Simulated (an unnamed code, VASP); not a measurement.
# Cross-check of BaCuTeS between VASP and the unnamed code, part 2 of 2

Aim: how closely do two programs agree when they are given the same cell, functional and k mesh? The cell is invented: As first built, before any earlier steps moved the atoms (in the runner's words): it takes the BaCuS2 structure with some of its atoms replaced by other elements, volume scaled by an estimate. It may not be a known or stable phase. The cell is taken from a series of VASP runs on this material, whose earlier steps may have relaxed, scaled or displaced it; both programs get it as it stands.

VASP 6.6.1 and the unnamed code.

So far: Set-up; VASP: single point, PBEsol.

## 3. The unnamed code: single point, PBEsol

Level of this step: the unnamed code beside VASP: Kohn-Sham DFT, plane waves, PBEsol (unnamed code).

The unnamed code runs on its default PAW (the set named soft_2) files.

The same cell, functional, mesh and smearing now go to the unnamed code, which takes its cutoff from its data sets.

input.yaml

```yaml
crystal:
  lattice:
    - [-1.9169425143, 2.1806162538, 6.0661496918]
    - [1.9169425143, -2.1806162538, 6.0661496918]
    - [1.9169425143, 2.1806162538, -6.0661496918]
  atoms:
    - { symbol: Ba, position: [0.9721106841, 0.9721106841, 0.0] }
    - { symbol: Te, position: [0.6528365667, 0.6528365667, 0.0] }
    - { symbol: Cu, position: [0.2617353442, 0.7617353442, 0.5] }
    - { symbol: S, position: [0.363317405, 0.363317405, 0.0] }
hamiltonian:
  xc: pbesol
  pseudopotentials: { kind: paw }
kpoints:
  mp_grid: { grid: [10, 10, 10] }
scf:
  occupations: { method: tetrahedron }
output:
  forces: true
  stress: true
```

On the command line:

```bash
$ dft run input.yaml --threads 2 --pin off --max-ram 4608MiB --backend cpu --events-out ev --progress --plain --runs-dir out
```

Numbers of over 12 decimals in the logs are rounded to 6 here.

The program printed:

```text
Warning: output.forces, output.stress, relax.cell or npt_langevin: where a Kohn–Sham band that disperses or a degenerate level is filled in part under the method tetrahedron, the forces or the stress that this run publishes need not agree with its energy (scf.occupations.method in the input reference, under Limitations); prefer a smearing scheme for the forces or the stress
basis.fft_grid_basis auto: the FFT boxes are laid along the combinations [[1, 0, 1], [0, 1, 1], [0, 0, 1]] of the cell's own vectors, 4.361, 3.834 and 6.725 Å long. The dense box has 30×27×45 points. Along the cell's own vectors, as sized, it would have 45×45×45, 2.50 times as many. Of the 4 symmetry operations that the crystal satisfies within crystal.symmetry.tolerance (time reversal apart; of a slab, those that ke [...]
Engine: dft, aarch64-unknown-linux-gnu
Pseudopotentials: kind: paw
Pseudopotential: Ba, paw, valence charge 10, recommended cutoff 420 eV (normal), Ba.paw
Pseudopotential: Te, paw, valence charge 16, recommended cutoff 420 eV (normal), Te.paw
Pseudopotential: Cu, paw, valence charge 19, recommended cutoff 420 eV (normal), Cu.paw
Pseudopotential: S, paw, valence charge 6, recommended cutoff 420 eV (normal), S.paw
Functional definition: PBEsol
  exchange = pbesol_x
  correlation = pbesol_c
Crystal: 4 atoms, lattice volume = 101.429 Å³
Basis set: ecut = 420 eV, 2001 PW (Γ), FFT grids on a1+a3, a2+a3, a3, exchange–correlation on 60×54×90 points (8 copies of the dense FFT grid, shifted against one another)
Bands: 31, of which v1, the nominal top of the filled ones, is band 26 counted from 1 (25 counted from 0)
Symmetry: 4 space group operations
Space group: Imm2 (ITA 44), of the structure as read, at distance tolerance 4.7e-5 Å
k-points: 171 of 1000 (time reversal used)
Non-local potential: Ba, projectors of the file, l = 0: 3, l = 1: 2, l = 2: 2, l = 3: 2
Non-local potential: Te, projectors of the file, l = 0: 2, l = 1: 2, l = 2: 2, l = 3: 2
Non-local potential: Cu, projectors of the file, l = 0: 3, l = 1: 2, l = 2: 3, l = 3: 1
Non-local potential: S, projectors of the file, l = 0: 2, l = 1: 2, l = 2: 2
PAW form: soft (Blöchl's): semilocal exchange-correlation on the pseudo side does not see the compensation charge
PAW frozen core: Ba, regenerated for the run's functional, and the local potential with it (the file was generated under x = pbe(κ = 0.804, μ = 0.219515), c = pbe(β = 0.066725))
PAW frozen core: Te, regenerated for the run's functional, and the local potential with it (the file was generated under x = pbe(κ = 0.804, μ = 0.219515), c = pbe(β = 0.066725))
PAW frozen core: Cu, regenerated for the run's functional, and the local potential with it (the file was generated under x = pbe(κ = 0.804, μ = 0.219515), c = pbe(β = 0.066725))
PAW frozen core: S, regenerated for the run's functional, and the local potential with it (the file was generated under x = pbe(κ = 0.804, μ = 0.219515), c = pbe(β = 0.066725))
PAW one-centre angular grid: Ba, 194 points (default); XC on 64 Gauss nodes
PAW one-centre angular grid: Te, 590 points (default); XC on 64 Gauss nodes
PAW one-centre angular grid: Cu, 590 points (default); XC on 64 Gauss nodes
PAW one-centre angular grid: S, 110 points (default); XC on 64 Gauss nodes
Initial density: superposition of atomic densities (neutral atoms: chi_scale 0, normalization atom), corrected by the library's trained network
Initial wavefunctions: pseudopotential atomic-orbital guess
Functional: x = pbesol(κ = 0.804, μ = 0.123457), c = pbesol(β = 0.046)
SCF iter   1: F=—  HF=-20241.771683 eV  |F-HF|=—  |Δ(HF+E_count)|=         —  Δρ=1.03e-2  dr2=9.21e-2  ethr=1.77e-3  ⟨swp⟩=8.8  Hψ=29504  notcnv=0
preconditioner: auto → Kerker (q_TF=auto, 2.433 Å⁻¹)  [metal: no gap  n_scr=32 (ndim 8)  ℏωp=20.5 eV  f_vac=0.003]
SCF iter   2: F=—  HF=-20241.769401 eV  |F-HF|=—  |Δ(HF+E_count)|=   2.28e-3  Δρ=1.01e-2  dr2=7.47e-2  ethr=1.81e-4  ⟨swp⟩=2.6  Hψ=11832  notcnv=0  defer=202
SCF iter   3: F=—  HF=-20241.755646 eV  |F-HF|=—  |Δ(HF+E_count)|=   1.38e-2  Δρ=3.06e-3  dr2=1.27e-2  ethr=1.47e-4  ⟨swp⟩=2.0  Hψ=7993  notcnv=0  defer=202
SCF iter   4: F=—  HF=-20241.753222 eV  |F-HF|=—  |Δ(HF+E_count)|=   2.42e-3  Δρ=6.86e-4  dr2=1.00e-3  ethr=2.49e-5  ⟨swp⟩=3.0  Hψ=10324  notcnv=0  defer=202
SCF iter   5: F=—  HF=-20241.753083 eV  |F-HF|=—  |Δ(HF+E_count)|=   1.38e-4  Δρ=2.33e-4  dr2=1.86e-4  ethr=1.96e-6  ⟨swp⟩=3.5  Hψ=9214  notcnv=0  defer=202
SCF iter   6: F=—  HF=-20241.753046 eV  |F-HF|=—  |Δ(HF+E_count)|=   3.72e-5  Δρ=9.50e-5  dr2=1.52e-5  ethr=3.65e-7  ⟨swp⟩=3.1  Hψ=9259  notcnv=0  defer=202
SCF iter   7: F=—  HF=-20241.753054 eV  |F-HF|=—  |Δ(HF+E_count)|=   7.71e-6  Δρ=1.10e-4  dr2=1.01e-5  ethr=2.98e-8  ⟨swp⟩=3.0  Hψ=10144  notcnv=0  defer=202
SCF iter   8: F=—  HF=-20241.753054 eV  |F-HF|=—  |Δ(HF+E_count)|=   3.10e-7  Δρ=2.14e-5  dr2=5.09e-7  ethr=1.99e-8  ⟨swp⟩=2.4  Hψ=7218  notcnv=0  defer=202
SCF iter   9: F=—  HF=-20241.753053 eV  |F-HF|=—  |Δ(HF+E_count)|=   7.30e-8  Δρ=1.16e-5  dr2=1.38e-7  ethr=1.96e-10  ⟨swp⟩=9.1  Hψ=27334  notcnv=0
SCF iter  10: F=-20241.753053 eV  HF=-20241.753053 eV  |F-HF|=7.96e-9  |Δ(HF+E_count)|=   3.41e-8  Δρ=2.34e-6  dr2=1.33e-8  ethr=1.96e-10  ⟨swp⟩=4.0  Hψ=19080  notcnv=0
SCF 1 converged in 10 iterations: F = -20241.753053 eV  dr2 = 1.33e-8
  greatest PAW one-centre occupation: 1.000 electrons in one spin orbital (limit 2), on the Cu atom at site 2 (counted from 0), in its partial waves of l = 0
SCF converged after 10 iterations
Stability not checked: this state was not tested for a lower state beside it, because cold or Methfessel-Paxton smearing, or corrected tetrahedra, fill the levels in a way that the test cannot read (fill_not_monotonic; see scf.lower_state_search)
Free energy (F): -20241.753053 eV
Harris-Foulkes:  -20241.753053 eV  (|F-HF|=7.96e-9)
Internal energy: -20241.753032 eV  (E = F + TS)
E sigma→0 (E₀):  -20241.753053 eV
Entropy (-TS):   -0.000022 eV (-0.005 meV/atom)
Fermi energy:    9.414364 eV
--- Per-component energies (eV) ---
  E_band       = -751.888206
  E_kinetic    = 757.975328
  E_local      = -7941.990610  (includes V_loc(G=0)·N_el)
  E_nonlocal   = 173.697248
  E_hartree    = 3789.406927
  E_xc         = -476.405873
  E_vxc        = -443.988609  (∫ρ·V_xc dr)
  E_paw        = -11938.363674  (= ΣΔE_a)
  E_vpaw       = -876.390144  (= ΣTr[D̂ρ^β])
  E_aug_tail   = 0.000059  (compensation charges beyond the density's cutoff)
  E_ewald      = -4606.866836
  E_core_change = 0.794400  (= ΣΔE_core)
  E_smearing   = -0.000022  (= −TS)
  E_closure    = 0.000000  (closes the sum)
  Σ components = -20241.753053   (vs F -20241.753053, Δ=0.00e0)
--- Forces (eV/Å), atoms counted from 1 ---
  atom   1  Ba     0.00000000    -0.00000000    -0.09708174
  atom   2  Te     0.00000000    -0.00000000     0.02499374
  atom   3  Cu     0.00000000     0.00000000     0.02755019
  atom   4  S     -0.00000000     0.00000000     0.04462883
  max |Σ_I F_I| component: 9.10e-5 eV/Å
--- Stress (GPa, compression-positive) ---
       -1.114158      -0.000000      -0.000000
       -0.000000      -0.536980       0.000000
       -0.000000       0.000000      -0.178187
  P = ⅓ Tr σ = -0.6098 GPa (-6.098 kbar)
--- Band table (eV; the first three rows and the last of 171) ---
  k-point 0: bands = [... 22 lower, 8.3747, 9.3328, 10.0866, 10.2503, 10.3824, 12.0837, 13.5270, 13.7973, ... 1 higher]
  k-point 1: bands = [... 22 lower, 8.1385, 8.9211, 9.4883, 10.1580, 11.0453, 12.5950, 13.7226, 13.9880, ... 1 higher]
  k-point 2: bands = [... 22 lower, 7.7298, 8.4867, 8.7650, 9.9260, 12.2417, 12.8068, 13.5520, 14.2535, ... 1 higher]
  k-point 170: bands = [... 22 lower, 8.4347, 8.4537, 9.3241, 10.1742, 10.4215, 11.4148, 13.8542, 14.1231, ... 1 higher]
```

Elapsed: 36 s, on 2 threads of Arm Neoverse V2, shared host; peak memory 0.66 GiB.

In the SCF lines HF is the Harris–Foulkes energy and dr2 the Hartree energy of the density residual, in eV; the loop may stop once dr2 is under the threshold and the program's other checks hold. Hψ counts applications of the Hamiltonian.

The run ends at a pressure of -0.61 GPa, with forces up to 0.097 eV/Å.

## 4. Side by side

Known differences besides the potentials themselves: the data sets hold 51 valence electrons in the unnamed code (default PAW (the set named soft_2) files) and 33 in VASP; the cutoff is 420 eV in the unnamed code and 400 eV in VASP; the unnamed code makes its cores anew for this functional, VASP keeps those of its PBE data sets; VASP leaves aspherical gradient terms in its spheres out (LASPH is not set), the unnamed code keeps them. Total energies have different zeros and are not compared.

The two programs side by side:

| quantity | unnamed code | VASP | difference |
| --- | --- | --- | --- |
| pressure (GPa) | -0.61 | -0.17 | -0.44 |

At this near-relaxed geometry the largest component of a force difference is 46 meV/Å.

## 5. What the set-up changes

Further runs change the set-up of one program: the unnamed code's method, potentials or start, or VASP's data sets, cutoff or form of LDA. The table gives the unnamed code less VASP for each quantity, since a change that brings one quantity closer may part another.

```
                                     run  r.m.s. force difference (meV/Å)  pressure (GPa)
                                as above                               18           -0.44
                    cores kept as stored                               18           -0.42
The unnamed code's larger PAW set (cutoff 1050 eV)                               19           -0.44
```

Wall times of the further runs, in the table's order: the unnamed code 36 s and the unnamed code 2.5 min, on 2 threads of Arm Neoverse V2, shared host.

## 6. Results

```yaml
r_m_s_force_difference_single_point_pbesol: 18 meV/Å
```

In words: The r.m.s. force difference is 18 meV/Å (single point, PBEsol), beyond the 12 meV/Å picked in this series as the mark of a large difference. For single point, PBEsol, no further run moves any of the tabulated differences by more than a quarter of its size. 2 further runs of this series are not shown here. Such differences can come from data sets, numerical settings and the points named under the comparisons, not from the functional's error against experiment.

[Lines on the potential files, build, host, timing and source positions are cut from VASP's logs without a mark.]

[Logs are printed without paths, hosts, clocks, repeated set-up lines and the standing remarks that a program may print on its own settings, such as how far it seeks lower states.]

[Hosts, paths, dates, database ids (printed as entryN), source tags and the programs' standing remarks are cut or masked in the printed files.]
